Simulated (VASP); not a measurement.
# CdSnTe2 (R-3m) in VASP: notebook

CdSnTe2 is run at these levels: PBEsol; tasks: single point.

Everything below comes from runs of VASP 6.6.1. Logs are shortened: lines on timing, memory, paths and dates and some standing lists are left out, and cuts for length are marked.

## (1) The cell of the first run

Symmetry: R-3m, No. 166, trigonal system. The conventional cell has a = 4.474 Å, b = 4.474 Å, c = 19.357 Å, α = 90.00°, β = 90.00°, γ = 120.00°. Cd (site symmetry -3m) has 6 Te at 3.00 Å and 6 Sn at 4.13 Å within 4.2 Å. Sn (site symmetry -3m) has 6 Te at 3.09 Å and 6 Cd at 4.13 Å within 4.2 Å. Within 4.1 Å of Te (site symmetry 3m) lie 3 Cd at 3.00 Å and 3 Sn at 3.09 Å and 3 Te at 4.00 Å.

## (2) Single point, PBEsol

INCAR reads:

```
SYSTEM = CdSnTe2
PREC = Accurate ; ENCUT = 520
EDIFF = 1E-6 ; ISMEAR = 0
SIGMA = 0.15 ; LREAL = .False.
LASPH = .True. ; NELM = 60
ALGO = Normal ; ISIF = 2
LWAVE = .False. ; LCHARG = .False.
GGA = PS ; NBANDS = 27
```

KPOINTS reads:

```
Automatic mesh
0
Gamma
  12 12 12
  0 0 0
```

POSCAR reads:

```
CdSnTe2
1.0
    2.2369500000      1.2915036846      6.4524000000
   -2.2369500000      1.2915036846      6.4524000000
    0.0000000000     -2.5830073693      6.4524000000
Cd Sn Te
1 1 2
Direct
    0.0000000000      0.0000000000      0.0000000000
    0.5000000000      0.5000000000      0.5000000000
    0.7456598273      0.7456598273      0.7456598273
    0.2543401727      0.2543401727      0.2543401727
```

Potentials or basis: VASP PAW PBE potentials, release 64 (Cd, Sn_d, Te).

The run is started by

```bash
> cat potpaw_PBE.64/Cd/POTCAR potpaw_PBE.64/Sn_d/POTCAR potpaw_PBE.64/Te/POTCAR > POTCAR
> mpirun -np 1 vasp_std > vasp.out
```

OUTCAR:

```text
SYSTEM = CdSnTe2
   PREC = Accurate
   ENCUT = 520
   EDIFF = 1E-6
   ISMEAR = 0
   LREAL = .False.
   LASPH = .True.
   NELM = 60
   ISIF = 2
   GGA = PS

 ion  position               nearest neighbor table
   1  0.000  0.000  0.000-   3 3.00   4 3.00   3 3.00   3 3.00   4 3.00   4 3.00
   2  0.500  0.500  0.500-   4 3.09   3 3.09   4 3.09   4 3.09   3 3.09   3 3.09
   3  0.746  0.746  0.746-   1 3.00   1 3.00   1 3.00   2 3.09   2 3.09   2 3.09
   4  0.254  0.254  0.254-   1 3.00   1 3.00   1 3.00   2 3.09   2 3.09   2 3.09

  LATTYP: Found a trigonal (rhomboedric) cell.
 ALAT       =     6.9502081141
 COS(alpha) =     0.7928204281

  Lattice vectors:

 A1 = (   2.2369500000,   1.2915036846,   6.4524000000)
 A2 = (  -2.2369500000,   1.2915036846,   6.4524000000)
 A3 = (   0.0000000000,  -2.5830073693,   6.4524000000)

Analysis of symmetry for initial positions (statically):
=====================================================================
 Subroutine PRICEL returns:
 Original cell was already a primitive cell.

 Routine SETGRP: Setting up the symmetry group for a
 trigonal (rhombohedral) supercell.

 Subroutine GETGRP returns: Found 12 space group operations
 (whereof 12 operations were pure point group operations)
 out of a pool of 12 trial point group operations.

The static configuration has the point symmetry D_3d.

Analysis of symmetry for dynamics (positions and initial velocities):
=====================================================================
 Subroutine PRICEL returns:
 Original cell was already a primitive cell.

 Routine SETGRP: Setting up the symmetry group for a
 trigonal (rhombohedral) supercell.

 Subroutine GETGRP returns: Found 12 space group operations
 (whereof 12 operations were pure point group operations)
 out of a pool of 12 trial point group operations.

The dynamic configuration has the point symmetry D_3d.

 Subroutine INISYM returns: Found 12 space group operations
 (whereof 12 operations are pure point group operations),
 and found     1 'primitive' translations

----------------------------------------------------------------------------------------

                                     Primitive cell

  volume of cell :     111.8470

  direct lattice vectors                    reciprocal lattice vectors
     2.236950000  1.291503685  6.452400000     0.223518630  0.129048541  0.051660364
    -2.236950000  1.291503685  6.452400000    -0.223518630  0.129048541  0.051660364
     0.000000000 -2.583007369  6.452400000     0.000000000 -0.258097083  0.051660364

  length of vectors
     6.950208114  6.950208114  6.950208114     0.263216446  0.263216446  0.263216446

  position of ions in fractional coordinates (direct lattice)
     0.000000000  0.000000000  0.000000000
     0.500000000  0.500000000  0.500000000
     0.745659827  0.745659827  0.745659827
     0.254340173  0.254340173  0.254340173

  ion indices of the primitive-cell ions
   primitive index   ion index
                 1           1
                 2           2
                 3           3
                 4           4

----------------------------------------------------------------------------------------

 KPOINTS: Automatic mesh

Automatic generation of k-mesh.
 Grid dimensions read from file:
 generate k-points for:   12   12   12

 Generating k-lattice:

  Cartesian coordinates                     Fractional coordinates (reciprocal lattice)
     0.018626553  0.010754045  0.004305030     0.083333333  0.000000000 -0.000000000
    -0.018626553  0.010754045  0.004305030     0.000000000  0.083333333 -0.000000000
     0.000000000 -0.021508090  0.004305030     0.000000000  0.000000000  0.083333333

  Length of vectors
     0.021934704  0.021934704  0.021934704

  Shift w.r.t. Gamma in fractional coordinates (k-lattice)
     0.000000000  0.000000000  0.000000000

 Subroutine IBZKPT returns following result:
 ===========================================

 Found    189 irreducible k-points:

 Following reciprocal coordinates:
            Coordinates               Weight
  0.000000  0.000000  0.000000      1.000000
  0.083333 -0.000000  0.000000      6.000000
  0.166667 -0.000000 -0.000000      6.000000
  0.250000 -0.000000 -0.000000      6.000000
  0.333333 -0.000000 -0.000000      6.000000
  0.416667 -0.000000 -0.000000      6.000000
[... 16 lines left out ...]
  0.500000  0.166667 -0.000000     12.000000
 -0.416667  0.166667 -0.000000     12.000000
 [... further k-points ...]
   k-points           NKPTS =    189   k-points in BZ     NKDIM =    189   number of bands    NBANDS=     27
   number of dos      NEDOS =    301   number of ions     NIONS =      4
   total plane-waves  NPLWV = 157464
   dimension x,y,z NGX =    54 NGY =   54 NGZ =   54
   dimension x,y,z NGXF=   108 NGYF=  108 NGZF=  108
   ions per type =               1   1   2
   NGX,Y,Z   is equivalent  to a cutoff of  12.92, 12.92, 12.92 a.u.
   NGXF,Y,Z  is equivalent  to a cutoff of  25.83, 25.83, 25.83 a.u.
 SYSTEM =  CdSnTe2
   PREC   = accura    normal or accurate (medium, high low for compatibility)
   ISTART =      0    job   : 0-new  1-cont  2-samecut
   ICHARG =      2    charge: 1-file 2-atom 10-const
   ISPIN  =      1    spin polarized calculation?
   LNONCOLLINEAR =      F non collinear calculations
   LSORBIT =      F    spin-orbit coupling
   LASPH  =      T    aspherical Exc in radial PAW
   ENCUT  =  520.0 eV  38.22 Ry    6.18 a.u.  12.92 12.92 12.92*2*pi/ulx,y,z
   NELM   =     60;   NELMIN=  2; NELMDL= -5     # of ELM steps
   EDIFF  = 0.1E-05   stopping-criterion for ELM
   LREAL  =      F    real-space projection
   EDIFFG = 0.1E-04   stopping-criterion for IOM
   NSW    =      0    number of steps for IOM
   IBRION =     -1    ionic relax: 0-MD 1-quasi-New 2-CG
   NFREE  =      0    steps in history (QN), initial steepest desc. (CG)
   ISIF   =      2    stress and relaxation
   ISYM   =      2    0-nonsym 1-usesym 2-fastsym
   POTIM  = 0.5000    time-step for ionic-motion
   TEBEG  =    0.0;   TEEND  =   0.0 temperature during run
   PSTRESS=    0.0 pullay stress
   NELECT =      38.0000    total number of electrons
   NUPDOWN=      -1.0000    fix difference up-down
   EMIN   =  10.00;   EMAX   =-10.00  energy-range for DOS
   EFERMI =   0.00;   METHOD = LEGACY
   ISMEAR =     0;   SIGMA  =   0.15  broadening in eV -4-tet -1-fermi 0-gaus
   EFERMI_NEDOS =   21; number of points for ismear=-14 and -15
   IALGO  =     38    algorithm
   IMIX   =      4    mixing-type and parameters
     AMIX     =   0.40;   BMIX     =  1.00
     AMIX_MAG =   1.60;   BMIX_MAG =  1.00
  volume/ion in A,a.u.               =      27.96       188.70
  Fermi-wavevector in a.u.,A,eV,Ry     =   1.142338  2.158705 17.754727  1.304936
  Thomas-Fermi vector in A             =   2.279036
   LORBIT       =      0    0 simple, 1 ext, 2 COOP (PROOUT), +10 PAW based schemes
   GGA     = PS    functional components
   LHFCALC =     F    Hartree Fock is set to
   AEXX    =    0.0000 exact exchange contribution
   IVDW    =     0    specifies the selected vdW correction
   LEPSILON=     F    determine dielectric tensor
   LRPA    =     F    only Hartree local field effects (RPA)
 non-spin polarized calculation
 Gauss-broadening in eV      SIGMA  =   0.15
  energy-cutoff  :      520.00
  volume of cell :      111.85
 maximum number of plane-waves:      3032
 NGX is ok and might be reduce to    54
   NGX = 25   NGY = 25   NGZ = 25

 number of electron      38.0000002 magnetization

 Free energy of the ion-electron system (eV)
  ---------------------------------------------------
  ext. energy  EPLUGINS =         0.00000000
  ---------------------------------------------------
  free energy    TOTEN  =       -13.51238761 eV

  energy without entropy =      -13.50052781  energy(sigma->0) =      -13.50645771

 E-fermi :   6.1907     XC(G=0): -10.0746

 val. band max:        6.1901384899   @ k =  -0.3333   0.2500  -0.0000
 cond. band min:       6.2146396154   @ k =   0.4167   0.4167   0.4167
 fundamental gap:      0.0245011255
 Fermi energy:         6.1907375232

 k-point     1 :       0.0000    0.0000    0.0000
  band No.  band energies     occupation
      1     -15.3692      2.00000
      2     -15.3692      2.00000
      3     -15.3579      2.00000
      4     -15.3498      2.00000
      5     -15.3498      2.00000
      6      -6.5805      2.00000
[... 19 lines left out ...]
     26      11.5493      0.00000
     27      12.0529      0.00000

 k-point     2 :       0.0833   -0.0000    0.0000
  band No.  band energies     occupation
      1     -15.3700      2.00000
      2     -15.3691      2.00000
      3     -15.3576      2.00000
      4     -15.3499      2.00000
      5     -15.3494      2.00000
      6      -6.5259      2.00000
[... 19 lines left out ...]
     26      11.3504      0.00000
     27      12.0503      0.00000

 k-point     3 :       0.1667   -0.0000   -0.0000
  band No.  band energies     occupation
      1     -15.3720      2.00000
      2     -15.3687      2.00000
      3     -15.3567      2.00000
      4     -15.3500      2.00000
      5     -15.3483      2.00000
      6      -6.3664      2.00000
[... 19 lines left out ...]
     26      11.3491      0.00000
     27      12.1546      0.00000

 k-point     4 :       0.2500   -0.0000   -0.0000
  band No.  band energies     occupation
      1     -15.3748      2.00000
      2     -15.3684      2.00000
      3     -15.3557      2.00000
      4     -15.3499      2.00000
      5     -15.3466      2.00000
      6      -6.1177      2.00000
[... 19 lines left out ...]
     26      12.0294      0.00000
     27      12.4758      0.00000
[... 516 lines left out ...]
      4     -15.3497      2.00000
      5     -15.3447      2.00000
      6      -5.6548      2.00000
[... 19 lines left out ...]
     26      12.3246      0.00000
     27      13.0015      0.00000

 k-point    23 :       0.5000    0.1667   -0.0000
  band No.  band energies     occupation
      1     -15.3781      2.00000
      2     -15.3700      2.00000
      3     -15.3537      2.00000
      4     -15.3489      2.00000
      5     -15.3441      2.00000
      6      -5.3933      2.00000
[... 19 lines left out ...]
     26      12.4747      0.00000
     27      13.4673      0.00000

 k-point    24 :      -0.4167    0.1667   -0.0000
  band No.  band energies     occupation
      1     -15.3786      2.00000
      2     -15.3702      2.00000
      3     -15.3536      2.00000
      4     -15.3484      2.00000
      5     -15.3440      2.00000
      6      -5.2602      2.00000
[... 19 lines left out ...]
     26      12.5259      0.00000
     27      13.4475      0.00000

 [... further k-points ...]
[... 5 lines left out ...]
  --------------------------------------------------------------------------------------
  -------------------------------------------------------------------------------------
  Total        0.5688101      0.5688101      2.1306010      0.0000000     -0.0000000      0.0000000
  in kB        8.1480451      8.1480451     30.5202608      0.0000000     -0.0000000      0.0000000
  external PRESSURE =      15.6054503 kB  Pullay stress =       0.0000000 kB

 VOLUME and BASIS-vectors are now :
 -----------------------------------------------------------------------------
  energy-cutoff  :      520.00
  volume of cell :      111.85
      direct lattice vectors                 reciprocal lattice vectors
     2.236950000  1.291503685  6.452400000     0.223518630  0.129048541  0.051660364
    -2.236950000  1.291503685  6.452400000    -0.223518630  0.129048541  0.051660364
     0.000000000 -2.583007369  6.452400000     0.000000000 -0.258097083  0.051660364

 POSITION                                       TOTAL-FORCE (eV/Angst)
 -----------------------------------------------------------------------------------
      0.00000      0.00000      0.00000         0.000000     -0.000000     -0.000000
      0.00000     -0.00000      9.67860        -0.000000     -0.000000     -0.000000
      0.00000     -0.00000     14.43389         0.000000     -0.000000      0.040257
      0.00000     -0.00000      4.92331         0.000000      0.000000     -0.040257
 -----------------------------------------------------------------------------------
    total drift:                                0.000000      0.000000      0.000000

  FREE ENERGIE OF THE ION-ELECTRON SYSTEM (eV)
  ---------------------------------------------------
  free  energy   TOTEN  =       -13.5123876112 eV

  energy  without entropy=      -13.5005278098  energy(sigma->0) =      -13.50645771
```

Wall time 23 min (1 thread of Intel Xeon 8259CL, shared host); peak memory 0.83 GiB.

What came out:

| Quantity | Value |
| --- | --- |
| Free energy | -13.5124 eV |
| Pressure | 1.6 GPa |
| Largest force | 0.040 eV/Å |
| Band gap on the k mesh | zero (bands 19 and 20 overlap by 0.76 eV) |

Forces in eV/Å, atoms in the order of the input:
```
Cd   0.000  0.000  0.000
Sn   0.000  0.000  0.000
Te   0.000  0.000  0.040
Te   0.000  0.000 -0.040
```

Stress tensor (GPa, compression positive):
```
0.81 0.00 0.00
0.00 0.81 0.00
0.00 0.00 3.05
```

Caveat: semilocal functionals underestimate gaps, and a narrow one can read as zero; the PAW data sets were made with another functional, which shifts forces and pressure a little; spin-orbit coupling is left out, which moves the levels of the heavy elements.

## (3) Single point, PBEsol

This run uses another cell than the first one, of 31.24 Å³/atom.

INCAR reads:

```
SYSTEM = CdSnTe2
PREC = Accurate
ENCUT = 520
EDIFF = 1E-6
ISMEAR = 0
SIGMA = 0.15
LREAL = .False.
LASPH = .True.
NELM = 80
ALGO = Normal
ISIF = 2
LWAVE = .False.
LCHARG = .False.
GGA = PS
NBANDS = 27
```

KPOINTS reads:

```
regular mesh
0
Gamma
  12 12 12
  0 0 0
```

POSCAR reads:

```
CdSnTe2
1.0
    2.1823838434      1.2599998994      7.5745333333
   -2.1823838434      1.2599998994      7.5745333333
    0.0000000000     -2.5199997989      7.5745333333
Cd Sn Te
1 1 2
Direct
    0.0000000000      0.0000000000      0.0000000000
    0.5000000000      0.5000000000      0.5000000000
    0.7456598273      0.7456598273      0.7456598273
    0.2543401727      0.2543401727      0.2543401727
```

Potentials or basis: VASP PAW PBE potentials, release 64 (Cd, Sn_d, Te).

The run is started by

```bash
> cat potpaw_PBE.64/Cd/POTCAR potpaw_PBE.64/Sn_d/POTCAR potpaw_PBE.64/Te/POTCAR > POTCAR
> mpirun -np 1 vasp_std > vasp.out
```

OUTCAR:

```text
SYSTEM = CdSnTe2
   PREC = Accurate
   ENCUT = 520
   EDIFF = 1E-6
   ISMEAR = 0
   LREAL = .False.
   LASPH = .True.
   NELM = 80
   ISIF = 2
   GGA = PS

 ion  position               nearest neighbor table
   1  0.000  0.000  0.000-   3 3.09   4 3.09   3 3.09   3 3.09   4 3.09   4 3.09
   2  0.500  0.500  0.500-   4 3.21   3 3.21   4 3.21   4 3.21   3 3.21   3 3.21
   3  0.746  0.746  0.746-   1 3.09   1 3.09   1 3.09   2 3.21   2 3.21   2 3.21
   4  0.254  0.254  0.254-   1 3.09   1 3.09   1 3.09   2 3.21   2 3.21   2 3.21

  LATTYP: Found a trigonal (rhomboedric) cell.
 ALAT       =     7.9827284937
 COS(alpha) =     0.8505177747

  Lattice vectors:

 A1 = (   2.1823838434,   1.2599998994,   7.5745333333)
 A2 = (  -2.1823838434,   1.2599998994,   7.5745333333)
 A3 = (   0.0000000000,  -2.5199997989,   7.5745333333)

Analysis of symmetry for initial positions (statically):
=====================================================================
 Subroutine PRICEL returns:
 Original cell was already a primitive cell.

 Routine SETGRP: Setting up the symmetry group for a
 trigonal (rhombohedral) supercell.

[... 164 lines left out ...]
  ext. energy  EPLUGINS =         0.00000000
  ---------------------------------------------------
  free energy    TOTEN  =       -13.45451187 eV

  energy without entropy =      -13.44135893  energy(sigma->0) =      -13.44793540

 E-fermi :   4.9091     XC(G=0):  -9.5630

 val. band max:        4.9022704180   @ k =   0.4167   0.4167   0.4167
 cond. band min:       4.9094174857   @ k =   0.3333   0.1667   0.1667
 fundamental gap:      0.0071470677
 Fermi energy:         4.9090957530

 k-point     1 :       0.0000    0.0000    0.0000
  band No.  band energies     occupation
      1     -16.6045      2.00000
      2     -16.6045      2.00000
      3     -16.5922      2.00000
      4     -16.5921      2.00000
      5     -16.5921      2.00000
      6      -7.0808      2.00000
[... 709 lines left out ...]
     26      10.8678      0.00000
     27      11.9627      0.00000

 [... further k-points ...]
[... 5 lines left out ...]
  --------------------------------------------------------------------------------------
  -------------------------------------------------------------------------------------
  Total       -1.9277690     -1.9277690     -3.7548206      0.0000000      0.0000000      0.0000000
  in kB      -24.7147827    -24.7147827    -48.1383278      0.0000000      0.0000000      0.0000000
  external PRESSURE =     -32.5226311 kB  Pullay stress =       0.0000000 kB

 VOLUME and BASIS-vectors are now :
 -----------------------------------------------------------------------------
  energy-cutoff  :      520.00
  volume of cell :      124.97
      direct lattice vectors                 reciprocal lattice vectors
     2.182383843  1.259999899  7.574533333     0.229107268  0.132275143  0.044007112
    -2.182383843  1.259999899  7.574533333    -0.229107268  0.132275143  0.044007112
     0.000000000 -2.519999799  7.574533333     0.000000000 -0.264550286  0.044007112

 POSITION                                       TOTAL-FORCE (eV/Angst)
 -----------------------------------------------------------------------------------
      0.00000      0.00000      0.00000         0.000000     -0.000000      0.000000
      0.00000     -0.00000     11.36180         0.000000     -0.000000      0.000000
      0.00000     -0.00000     16.94408         0.000000     -0.000000      0.014035
      0.00000     -0.00000      5.77952         0.000000      0.000000     -0.014035
 -----------------------------------------------------------------------------------
    total drift:                               -0.000000      0.000000     -0.000000

  FREE ENERGIE OF THE ION-ELECTRON SYSTEM (eV)
  ---------------------------------------------------
  free  energy   TOTEN  =       -13.4545118687 eV

  energy  without entropy=      -13.4413589313  energy(sigma->0) =      -13.44793540
```

OSZICAR:

```text
N       E                     dE             d eps       ncg     rms          rms(c)
DAV:   1     0.299175802214E+03    0.29918E+03   -0.17536E+04 10364   0.149E+03
DAV:   2     0.177849220836E+02   -0.28139E+03   -0.27194E+03 10416   0.391E+02
DAV:   3    -0.126926629372E+02   -0.30478E+02   -0.29854E+02 12604   0.118E+02
DAV:   4    -0.137910759178E+02   -0.10984E+01   -0.10940E+01 11772   0.217E+01
DAV:   5    -0.138234403823E+02   -0.32364E-01   -0.32361E-01 14548   0.412E+00    0.636E+00
DAV:   6    -0.134708257633E+02    0.35261E+00   -0.73662E-01 11203   0.812E+00    0.493E+00
DAV:   7    -0.134560572326E+02    0.14769E-01   -0.20924E-01 12235   0.237E+00    0.184E+00
DAV:   8    -0.134545733189E+02    0.14839E-02   -0.19996E-02 10965   0.121E+00    0.402E-01
DAV:   9    -0.134545397526E+02    0.33566E-04   -0.23601E-03 11893   0.400E-01    0.739E-02
DAV:  10    -0.134545032941E+02    0.36458E-04   -0.27270E-04 11107   0.148E-01    0.406E-02
DAV:  11    -0.134545120299E+02   -0.87358E-05   -0.50632E-05 11950   0.464E-02    0.232E-02
DAV:  12    -0.134545118687E+02    0.16122E-06   -0.22958E-06 10280   0.956E-03
   1 F= -.13454512E+02 E0= -.13447935E+02  d E =-.131529E-01
```

Run time: 27 min. Hardware: 1 thread of Intel Xeon 8259CL, shared host; peak memory 0.96 GiB.

Results:

```
Free energy            : -13.4545 eV
Pressure               : -3.3 GPa
Largest force          : 0.014 eV/Å
Band gap on the k mesh : zero (bands 19 and 20 overlap by 0.67 eV)
```

Forces in eV/Å, atoms in the order of the input:
```
Cd   0.000  0.000  0.000
Sn   0.000  0.000  0.000
Te   0.000  0.000  0.014
Te   0.000  0.000 -0.014
```

Caveat: the cell stands under tension; semilocal functionals underestimate gaps, and a narrow one can read as zero; the PAW data sets were made with another functional, which shifts forces and pressure a little; spin-orbit coupling is left out, which moves the levels of the heavy elements.

The gap in the log of VASP goes by the Fermi energy; the results here count the filled bands.